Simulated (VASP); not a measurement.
# CaC2 (I4/mmm) in VASP: further runs

Runs on CaC2. Level: PBEsol. Tasks: single point.

Everything below comes from runs of VASP 6.6.1. Logs are shortened: lines on timing, memory, paths and dates and some standing lists are left out, and cuts for length are marked.

**1. The cell of the first run**

It takes space group I4/mmm (No. 139, tetragonal). Conventional cell: a = 3.965 Å, b = 3.965 Å, c = 6.084 Å, α = 90.00°, β = 90.00°, γ = 90.00°. Within 3.2 Å of Ca (site symmetry 4/mmm) lie 10 C at 2.45 to 2.87 Å. C (site symmetry 4mm) has 1 C at 1.19 Å within 1.6 Å.

**2. Single point, PBEsol (strain +0.025 along x and y, -0.050 along z)**

INCAR

```
SYSTEM = CaC2
  PREC = Accurate
  ENCUT = 520
  EDIFF = 1E-7
  ISMEAR = 0
  SIGMA = 0.05
  LREAL = .FALSE.
  LASPH = .TRUE.
  NELM = 60
  ALGO = Normal
  ISIF = 2
  LWAVE = .FALSE.
  LCHARG = .FALSE.
  GGA = PS
  NBANDS = 16
```

KPOINTS

```
regular mesh
0
G
  10 10 10
  0 0 0
```

POSCAR

```
CaC2
1.0
   -1.9826560644      1.9826560644      3.0420056804
    1.9826560644     -1.9826560644      3.0420056804
    1.9826560644      1.9826560644     -3.0420056804
Ca C
1 2
Direct
    0.0000000000      0.0000000000      0.0000000000
    0.5978927200      0.5978927200      0.0000000000
    0.4021072800      0.4021072800      0.0000000000
```

Potentials or basis: VASP PAW PBE potentials, release 64 (Ca_sv, C).

Started as:

```
> cat potpaw_PBE.64/Ca_sv/POTCAR potpaw_PBE.64/C/POTCAR > POTCAR
> mpirun -np 1 vasp_std > vasp.out
```

OUTCAR:

```text
SYSTEM = CaC2
   PREC = Accurate
   ENCUT = 520
   EDIFF = 1E-7
   ISMEAR = 0
   LREAL = .FALSE.
   LASPH = .TRUE.
   NELM = 60
   ISIF = 2
   GGA = PS

 ion  position               nearest neighbor table
   1  0.000  0.000  0.000-   2 2.45   3 2.45
   2  0.598  0.598  0.000-   3 1.19   1 2.45
   3  0.402  0.402  0.000-   2 1.19   1 2.45

  LATTYP: Found a body centered tetragonal cell.
 ALAT       =     3.9653121288
 C/A-ratio  =     1.5343083125

  Lattice vectors:

 A1 = (  -1.9826560644,   1.9826560644,   3.0420056804)
 A2 = (   1.9826560644,  -1.9826560644,   3.0420056804)
 A3 = (   1.9826560644,   1.9826560644,  -3.0420056804)

Analysis of symmetry for initial positions (statically):
=====================================================================
 Subroutine PRICEL returns:
 Original cell was already a primitive cell.

 Routine SETGRP: Setting up the symmetry group for a
 body centered tetragonal supercell.

 Subroutine GETGRP returns: Found 16 space group operations
 (whereof 16 operations were pure point group operations)
 out of a pool of 16 trial point group operations.

The static configuration has the point symmetry D_4h.

Analysis of symmetry for dynamics (positions and initial velocities):
=====================================================================
 Subroutine PRICEL returns:
 Original cell was already a primitive cell.

 Routine SETGRP: Setting up the symmetry group for a
 body centered tetragonal supercell.

 Subroutine GETGRP returns: Found 16 space group operations
 (whereof 16 operations were pure point group operations)
 out of a pool of 16 trial point group operations.

The dynamic configuration has the point symmetry D_4h.

 Subroutine INISYM returns: Found 16 space group operations
 (whereof 16 operations are pure point group operations),
 and found     1 'primitive' translations

----------------------------------------------------------------------------------------

                                     Primitive cell

  volume of cell :      47.8316

  direct lattice vectors                    reciprocal lattice vectors
    -1.982656064  1.982656064  3.042005680     0.000000000  0.252186957  0.164365242
     1.982656064 -1.982656064  3.042005680     0.252186957  0.000000000  0.164365242
     1.982656064  1.982656064 -3.042005680     0.252186957  0.252186957  0.000000000

  length of vectors
     4.137106320  4.137106320  4.137106320     0.301021916  0.301021916  0.356646215

  position of ions in fractional coordinates (direct lattice)
     0.000000000  0.000000000  0.000000000
     0.597892720  0.597892720  0.000000000
     0.402107280  0.402107280  0.000000000

  ion indices of the primitive-cell ions
   primitive index   ion index
                 1           1
                 2           2
                 3           3

----------------------------------------------------------------------------------------

 KPOINTS: regular mesh

Automatic generation of k-mesh.
 Grid dimensions read from file:
 generate k-points for:   10   10   10

 Generating k-lattice:

  Cartesian coordinates                     Fractional coordinates (reciprocal lattice)
     0.000000000  0.025218696  0.016436524     0.100000000  0.000000000  0.000000000
     0.025218696  0.000000000  0.016436524     0.000000000  0.100000000  0.000000000
     0.025218696  0.025218696  0.000000000     0.000000000  0.000000000  0.100000000

  Length of vectors
     0.030102192  0.030102192  0.035664622

  Shift w.r.t. Gamma in fractional coordinates (k-lattice)
     0.000000000  0.000000000  0.000000000

 Subroutine IBZKPT returns following result:
 ===========================================

 Found    102 irreducible k-points:

 Following reciprocal coordinates:
            Coordinates               Weight
  0.000000  0.000000  0.000000      1.000000
  0.100000 -0.000000  0.000000      8.000000
  0.200000 -0.000000  0.000000      8.000000
  0.300000 -0.000000  0.000000      8.000000
  0.400000  0.000000 -0.000000      8.000000
  0.500000 -0.000000  0.000000      4.000000
[... 16 lines left out ...]
  0.300000  0.300000  0.000000      8.000000
  0.400000  0.300000  0.000000     16.000000
 [... further k-points ...]
   k-points           NKPTS =    102   k-points in BZ     NKDIM =    102   number of bands    NBANDS=     16
   number of dos      NEDOS =    301   number of ions     NIONS =      3
   total plane-waves  NPLWV =  32768
   dimension x,y,z NGX =    32 NGY =   32 NGZ =   32
   dimension x,y,z NGXF=    64 NGYF=   64 NGZF=   64
   ions per type =               1   2
   NGX,Y,Z   is equivalent  to a cutoff of  12.86, 12.86, 12.86 a.u.
   NGXF,Y,Z  is equivalent  to a cutoff of  25.72, 25.72, 25.72 a.u.
 SYSTEM =  CaC2
   PREC   = accura    normal or accurate (medium, high low for compatibility)
   ISTART =      0    job   : 0-new  1-cont  2-samecut
   ICHARG =      2    charge: 1-file 2-atom 10-const
   ISPIN  =      1    spin polarized calculation?
[... 30 lines left out ...]
   GGA     = PS    functional components
   LHFCALC =     F    Hartree Fock is set to
   AEXX    =    0.0000 exact exchange contribution
   IVDW    =     0    specifies the selected vdW correction
   LEPSILON=     F    determine dielectric tensor
   LRPA    =     F    only Hartree local field effects (RPA)
 non-spin polarized calculation
 Gauss-broadening in eV      SIGMA  =   0.05
  energy-cutoff  :      520.00
  volume of cell :       47.83
 maximum number of plane-waves:      1308
   NGX = 15   NGY = 15   NGZ = 15

 number of electron      18.0000001 magnetization

 Free energy of the ion-electron system (eV)
  ---------------------------------------------------
  ext. energy  EPLUGINS =         0.00000000
  ---------------------------------------------------
  free energy    TOTEN  =       -20.88704729 eV

  energy without entropy =      -20.88704729  energy(sigma->0) =      -20.88704729

 E-fermi :   1.3523     XC(G=0):  -9.5377

 val. band max:        1.1387012236   @ k =  -0.3000  -0.3000   0.3000
 cond. band min:       2.7533982437   @ k =   0.5000   0.5000   0.0000
 fundamental gap:      1.6146970200
 Fermi energy:         1.3522677532

 k-point     1 :       0.0000    0.0000    0.0000
  band No.  band energies     occupation
      1     -37.3041      2.00000
      2     -18.4198      2.00000
      3     -18.4198      2.00000
      4     -18.2708      2.00000
      5     -11.7069      2.00000
      6      -1.4015      2.00000
[... 8 lines left out ...]
     15      11.1235      0.00000
     16      11.1235      0.00000

 k-point     2 :       0.1000   -0.0000    0.0000
  band No.  band energies     occupation
      1     -37.3032      2.00000
      2     -18.4321      2.00000
      3     -18.4203      2.00000
      4     -18.2763      2.00000
      5     -11.6693      2.00000
      6      -1.6257      2.00000
[... 8 lines left out ...]
     15      10.8646      0.00000
     16      10.9720      0.00000

 k-point     3 :       0.2000   -0.0000    0.0000
  band No.  band energies     occupation
      1     -37.3006      2.00000
      2     -18.4659      2.00000
      3     -18.4216      2.00000
      4     -18.2886      2.00000
      5     -11.5703      2.00000
      6      -2.0436      2.00000
[... 8 lines left out ...]
     15      10.1961      0.00000
     16      10.5058      0.00000

 k-point     4 :       0.3000   -0.0000    0.0000
  band No.  band energies     occupation
      1     -37.2975      2.00000
      2     -18.5094      2.00000
      3     -18.4233      2.00000
      4     -18.3011      2.00000
      5     -11.4465      2.00000
      6      -2.4446      2.00000
[... 8 lines left out ...]
     15       9.3653      0.00000
     16       9.7401      0.00000
[... 324 lines left out ...]
 k-point    22 :      -0.2000    0.2000    0.0000
  band No.  band energies     occupation
      1     -37.2990      2.00000
      2     -18.4718      2.00000
      3     -18.4400      2.00000
      4     -18.2867      2.00000
      5     -11.5390      2.00000
      6      -1.6480      2.00000
[... 8 lines left out ...]
     15       9.8084      0.00000
     16      11.1704      0.00000

 k-point    23 :       0.3000    0.3000    0.0000
  band No.  band energies     occupation
      1     -37.2920      2.00000
      2     -18.4995      2.00000
      3     -18.4903      2.00000
      4     -18.3240      2.00000
      5     -11.3540      2.00000
      6      -2.5023      2.00000
[... 8 lines left out ...]
     15       9.3097      0.00000
     16       9.6131      0.00000

 k-point    24 :       0.4000    0.3000    0.0000
  band No.  band energies     occupation
      1     -37.2909      2.00000
      2     -18.5182      2.00000
      3     -18.4829      2.00000
      4     -18.3249      2.00000
      5     -11.3558      2.00000
      6      -2.2672      2.00000
[... 8 lines left out ...]
     15       9.2721      0.00000
     16       9.9100      0.00000

 [... further k-points ...]

------------------------ aborting loop because EDIFF is reached ----------------------------------------

  FORCE on cell =-STRESS in cart. coord.  units (eV):
  Direction    XX          YY          ZZ          XY          YZ          ZX
  --------------------------------------------------------------------------------------
  -------------------------------------------------------------------------------------
  Total       -1.1196780     -1.1196780      9.9282004      0.0000000     -0.0000000      0.0000000
  in kB      -37.5049808    -37.5049808    332.5571886      0.0000000     -0.0000000      0.0000000
  external PRESSURE =      85.8490757 kB  Pullay stress =       0.0000000 kB

 VOLUME and BASIS-vectors are now :
 -----------------------------------------------------------------------------
  energy-cutoff  :      520.00
  volume of cell :       47.83
      direct lattice vectors                 reciprocal lattice vectors
    -1.982656064  1.982656064  3.042005680     0.000000000  0.252186957  0.164365242
     1.982656064 -1.982656064  3.042005680     0.252186957  0.000000000  0.164365242
     1.982656064  1.982656064 -3.042005680     0.252186957  0.252186957  0.000000000

 POSITION                                       TOTAL-FORCE (eV/Angst)
 -----------------------------------------------------------------------------------
      0.00000      0.00000      0.00000        -0.000000     -0.000000      0.000000
      0.00000      0.00000      3.63759        -0.000000     -0.000000      6.313654
      0.00000      0.00000      2.44643         0.000000      0.000000     -6.313654
 -----------------------------------------------------------------------------------
    total drift:                                0.000000      0.000000      0.000000

  FREE ENERGIE OF THE ION-ELECTRON SYSTEM (eV)
  ---------------------------------------------------
  free  energy   TOTEN  =       -20.8870472912 eV

  energy  without entropy=      -20.8870472912  energy(sigma->0) =      -20.88704729
```

Wall time 39 s (1 thread of AMD EPYC 9R45 (Zen 5), shared host); peak memory 0.19 GiB.

What came out:

```yaml
Free_energy: -20.8870 eV
Pressure: 8.6 GPa
Largest_force: 6.314 eV/Å
Band_gap_on_the_k_mesh: 1.61 eV (least direct gap 2.65 eV)
```

Forces in eV/Å, atoms in the order of the input:
```
Ca   0.000  0.000  0.000
C    0.000  0.000  6.314
C    0.000  0.000 -6.314
```

Stress tensor (GPa, compression positive):
```
-3.75  0.00  0.00
 0.00 -3.75  0.00
 0.00  0.00 33.26
```

Levels at points of the mesh, in eV from the valence-band top:
```csv
k point,band 7,band 8,band 9,band 10,band 11,band 12
"(0.00, 0.00, 0.00)",-1.66,-0.97,-0.97,3.43,3.43,4.86
"(0.50, 0.00, 0.00)",-2.10,-1.77,-0.52,5.36,6.27,6.46
"(0.50, 0.50, 0.00)",-2.50,-1.45,-1.04,1.61,6.58,6.93
"(0.50, 0.50, 0.50)",-1.66,-1.66,-0.08,3.40,6.06,6.61
```

Caveat: the cell differs from its parent crystal (strain +0.025 along x and y, -0.050 along z); the stress differs along the axes, from -4 to 33 GPa; the PAW data sets were made with another functional, which shifts forces and pressure a little.

**3. Single point, PBEsol (strain +0.000 along x and y, +0.025 along z)**

INCAR

```
  PREC = Accurate
  ENCUT = 520
  EDIFF = 1E-6
  ISMEAR = 0
  SIGMA = 0.05
  LREAL = F
  LASPH = T
  NELM = 80
  ALGO = Normal
  ISIF = 2
  LWAVE = F
  LCHARG = T
  GGA = PS
  LELF = T
  LVHAR = T
  NBANDS = 16
```

KPOINTS

```
Automatic mesh
0
Gamma
  10 10 10
```

POSCAR

```
CaC2
1.0
   -1.9342985994      1.9342985994      3.2821640236
    1.9342985994     -1.9342985994      3.2821640236
    1.9342985994      1.9342985994     -3.2821640236
Ca C
1 2
Direct
    0.0000000000      0.0000000000      0.0000000000
    0.5978927200      0.5978927200      0.0000000000
    0.4021072800      0.4021072800      0.0000000000
```

Potentials or basis: VASP PAW PBE potentials, release 64 (Ca_sv, C).

Started as:

```
> cat potpaw_PBE.64/Ca_sv/POTCAR potpaw_PBE.64/C/POTCAR > POTCAR
> mpirun -np 1 vasp_std > vasp.out
```

It took 34 s on 1 thread of AMD EPYC 9R45 (Zen 5), shared host; peak memory 0.2 GiB.

Results (log left out):

```
Free energy            : -21.1261 eV
Pressure               : -5.3 GPa
Largest force          : 1.366 eV/Å
Band gap on the k mesh : 1.10 eV (least direct gap 2.16 eV)
```

Forces in eV/Å, atoms in the order of the input:
```
Ca   0.000  0.000  0.000
C    0.000  0.000 -1.366
C    0.000  0.000  1.366
```

Stress tensor (GPa, compression positive):
```
 -1.88   0.00   0.00
  0.00  -1.88   0.00
  0.00   0.00 -12.23
```

Levels at points of the mesh, in eV from the valence-band top:
| k point | band 5 | band 6 | band 7 | band 8 | band 9 | band 10 | band 11 | band 12 | band 13 | band 14 |
| --- | --- | --- | --- | --- | --- | --- | --- | --- | --- | --- |
| (0.00, 0.00, 0.00) | -12.79 | -2.73 | -2.46 | -0.97 | -0.97 | 3.06 | 3.06 | 4.11 | 5.07 | 5.76 |
| (0.50, 0.00, 0.00) | -12.33 | -4.35 | -2.43 | -1.81 | -0.93 | 4.56 | 5.63 | 5.92 | 6.16 | 6.19 |
| (0.50, 0.50, 0.00) | -12.45 | -3.23 | -2.72 | -1.62 | -1.06 | 1.10 | 5.32 | 6.33 | 7.07 | 7.32 |
| (0.50, 0.50, 0.50) | -12.52 | -4.70 | -1.57 | -1.57 | 0.00 | 3.09 | 5.63 | 6.11 | 6.27 | 6.27 |

Caveat: the cell differs from its parent crystal (strain +0.000 along x and y, +0.025 along z); the stress differs along the axes, from -12 to -2 GPa; the PAW data sets were made with another functional, which shifts forces and pressure a little.

**4. Single point, PBEsol (strain +0.025 along x and y, -0.025 along z)**

INCAR

```
SYSTEM = CaC2
ALGO     = Normal         ! electronic algorithm
EDIFF    = 1E-6           ! SCF threshold, eV
ENCUT    = 520            ! plane-wave cutoff, eV
GGA      = PS             ! functional
ISIF     = 2              ! what is computed and relaxed
ISMEAR   = 0              ! smearing method
LASPH    = .True.         ! aspherical terms in the spheres
LCHARG   = .False.        ! write CHGCAR
LREAL    = .False.        ! projectors in reciprocal space
LWAVE    = .False.        ! write WAVECAR
NBANDS   = 16             ! bands
NELM     = 60             ! most SCF steps
PREC     = Accurate       ! precision mode
SIGMA    = 0.05           ! smearing width, eV
```

KPOINTS

```
k-points
0
Gamma
  10 10 10
  0 0 0
```

POSCAR

```
CaC2
1.0
   -1.9826560644      1.9826560644      3.1220584614
    1.9826560644     -1.9826560644      3.1220584614
    1.9826560644      1.9826560644     -3.1220584614
Ca C
1 2
Direct
    0.0000000000      0.0000000000      0.0000000000
    0.5978927200      0.5978927200      0.0000000000
    0.4021072800      0.4021072800      0.0000000000
```

Started as:

```
> cat potpaw_PBE.64/Ca_sv/POTCAR potpaw_PBE.64/C/POTCAR > POTCAR
> mpirun -np 1 vasp_std > vasp.out
```

Run time: 33 s. Hardware: 1 thread of AMD EPYC 9R45 (Zen 5), shared host; peak memory 0.2 GiB.

Results (log left out):

* Free energy: -21.0733 eV
* Pressure: 2.3 GPa
* Largest force: 3.315 eV/Å
* Band gap on the k mesh: 1.53 eV (least direct gap 2.54 eV)

Forces on the atoms (eV/Å):
```
Ca   0.000  0.000  0.000
C    0.000  0.000  3.315
C    0.000  0.000 -3.315
```

Stress tensor (GPa, compression positive):
```
-3.91  0.00  0.00
 0.00 -3.91  0.00
 0.00  0.00 14.67
```

Levels at points of the mesh, in eV from the valence-band top:
```csv
k point,band 7,band 8,band 9,band 10,band 11,band 12
"(0.00, 0.00, 0.00)",-1.91,-0.93,-0.93,3.36,3.36,4.65
"(0.50, 0.00, 0.00)",-2.13,-1.71,-0.62,5.14,6.14,6.20
"(0.50, 0.50, 0.00)",-2.62,-1.44,-1.01,1.53,6.45,6.48
"(0.50, 0.50, 0.50)",-1.58,-1.58,-0.04,3.35,5.83,6.42
```

Caveat: the cell differs from its parent crystal (strain +0.025 along x and y, -0.025 along z); the stress differs along the axes, from -4 to 15 GPa; the PAW data sets were made with another functional, which shifts forces and pressure a little.

**5. Single point, PBEsol (strain +0.000 along x and y, +0.050 along z)**

INCAR

```
SYSTEM = CaC2
PREC = Accurate ; ENCUT = 520
EDIFF = 1E-6 ; ISMEAR = 0
SIGMA = 0.05 ; LREAL = .FALSE.
LASPH = .TRUE. ; NELM = 60
ALGO = Normal ; ISIF = 2
LWAVE = .FALSE. ; LCHARG = .FALSE.
GGA = PS ; NBANDS = 16
```

KPOINTS

```
regular mesh
0
G
  10 10 10
  0 0 0
```

POSCAR

```
CaC2
1.0
   -1.9342985994      1.9342985994      3.3622168046
    1.9342985994     -1.9342985994      3.3622168046
    1.9342985994      1.9342985994     -3.3622168046
Ca C
1 2
Direct
    0.0000000000      0.0000000000      0.0000000000
    0.5978927200      0.5978927200      0.0000000000
    0.4021072800      0.4021072800      0.0000000000
```

Started as:

```
> cat potpaw_PBE.64/Ca_sv/POTCAR potpaw_PBE.64/C/POTCAR > POTCAR
> mpirun -np 1 vasp_std > vasp.out
```

Wall time 33 s (1 thread of AMD EPYC 9R45 (Zen 5), shared host); peak memory 0.2 GiB.

The run converged. Its results:

* Free energy: -20.9966 eV
* Pressure: -8.8 GPa
* Largest force: 3.097 eV/Å
* Band gap on the k mesh: 1.00 eV (least direct gap 2.06 eV)

Forces on the atoms (eV/Å):
```
Ca   0.000  0.000  0.000
C    0.000  0.000 -3.097
C    0.000  0.000  3.097
```

Stress tensor (GPa, compression positive):
```
 -2.14   0.00   0.00
  0.00  -2.14   0.00
  0.00   0.00 -22.11
```

Levels at points of the mesh, in eV from the valence-band top:
```
           k point  band 7  band 8  band 9  band 10  band 11  band 12
(0.00, 0.00, 0.00)   -2.70   -0.95   -0.95     2.95     2.95     3.92
(0.50, 0.00, 0.00)   -2.50   -1.79   -1.01     4.29     5.36     5.75
(0.50, 0.50, 0.00)   -2.69   -1.65   -1.06     1.00     4.87     6.18
(0.50, 0.50, 0.50)   -1.52   -1.52    0.00     3.01     5.43     5.85
```

Caveat: the cell differs from its parent crystal (strain +0.000 along x and y, +0.050 along z); the stress differs along the axes, from -22 to -2 GPa; the PAW data sets were made with another functional, which shifts forces and pressure a little. A k mesh can miss the band edges.

**6. Overview**

| cell | gap on the mesh (eV) | pressure (GPa) | largest force (eV/Å) |
| --- | --- | --- | --- |
| a = 4.137 Å, angles 122.7, 122.7, 85.3°, 3 atoms | 1.61 | 8.6 | 6.31 |
| a = 4.273 Å, angles 126.2, 126.2, 79.6°, 3 atoms | 1.10 | -5.3 | 1.37 |
| a = 4.196 Å, angles 123.6, 123.6, 83.9°, 3 atoms | 1.53 | 2.3 | 3.32 |
| a = 4.334 Å, angles 127.0, 127.0, 78.3°, 3 atoms | 1.00 | -8.8 | 3.10 |

Alike in all rows: task single point; level PBEsol; potentials or basis VASP PAW PBE potentials, release 64 (Ca_sv, C); no spin polarisation; k mesh 10 × 10 × 10; cutoff (eV) 520; smearing gaussian 0.05 eV.

Caveats: the PAW data sets were made with another functional, which shifts forces and pressure a little; the stress differs along the axes, from -4 to 33 GPa (at least some runs); the stress differs along the axes, from -12 to -2 GPa (at least some runs); the stress differs along the axes, from -4 to 15 GPa (at least some runs); the stress differs along the axes, from -22 to -2 GPa (at least some runs).

Absolute energies hang on the potentials; compare differences alone.
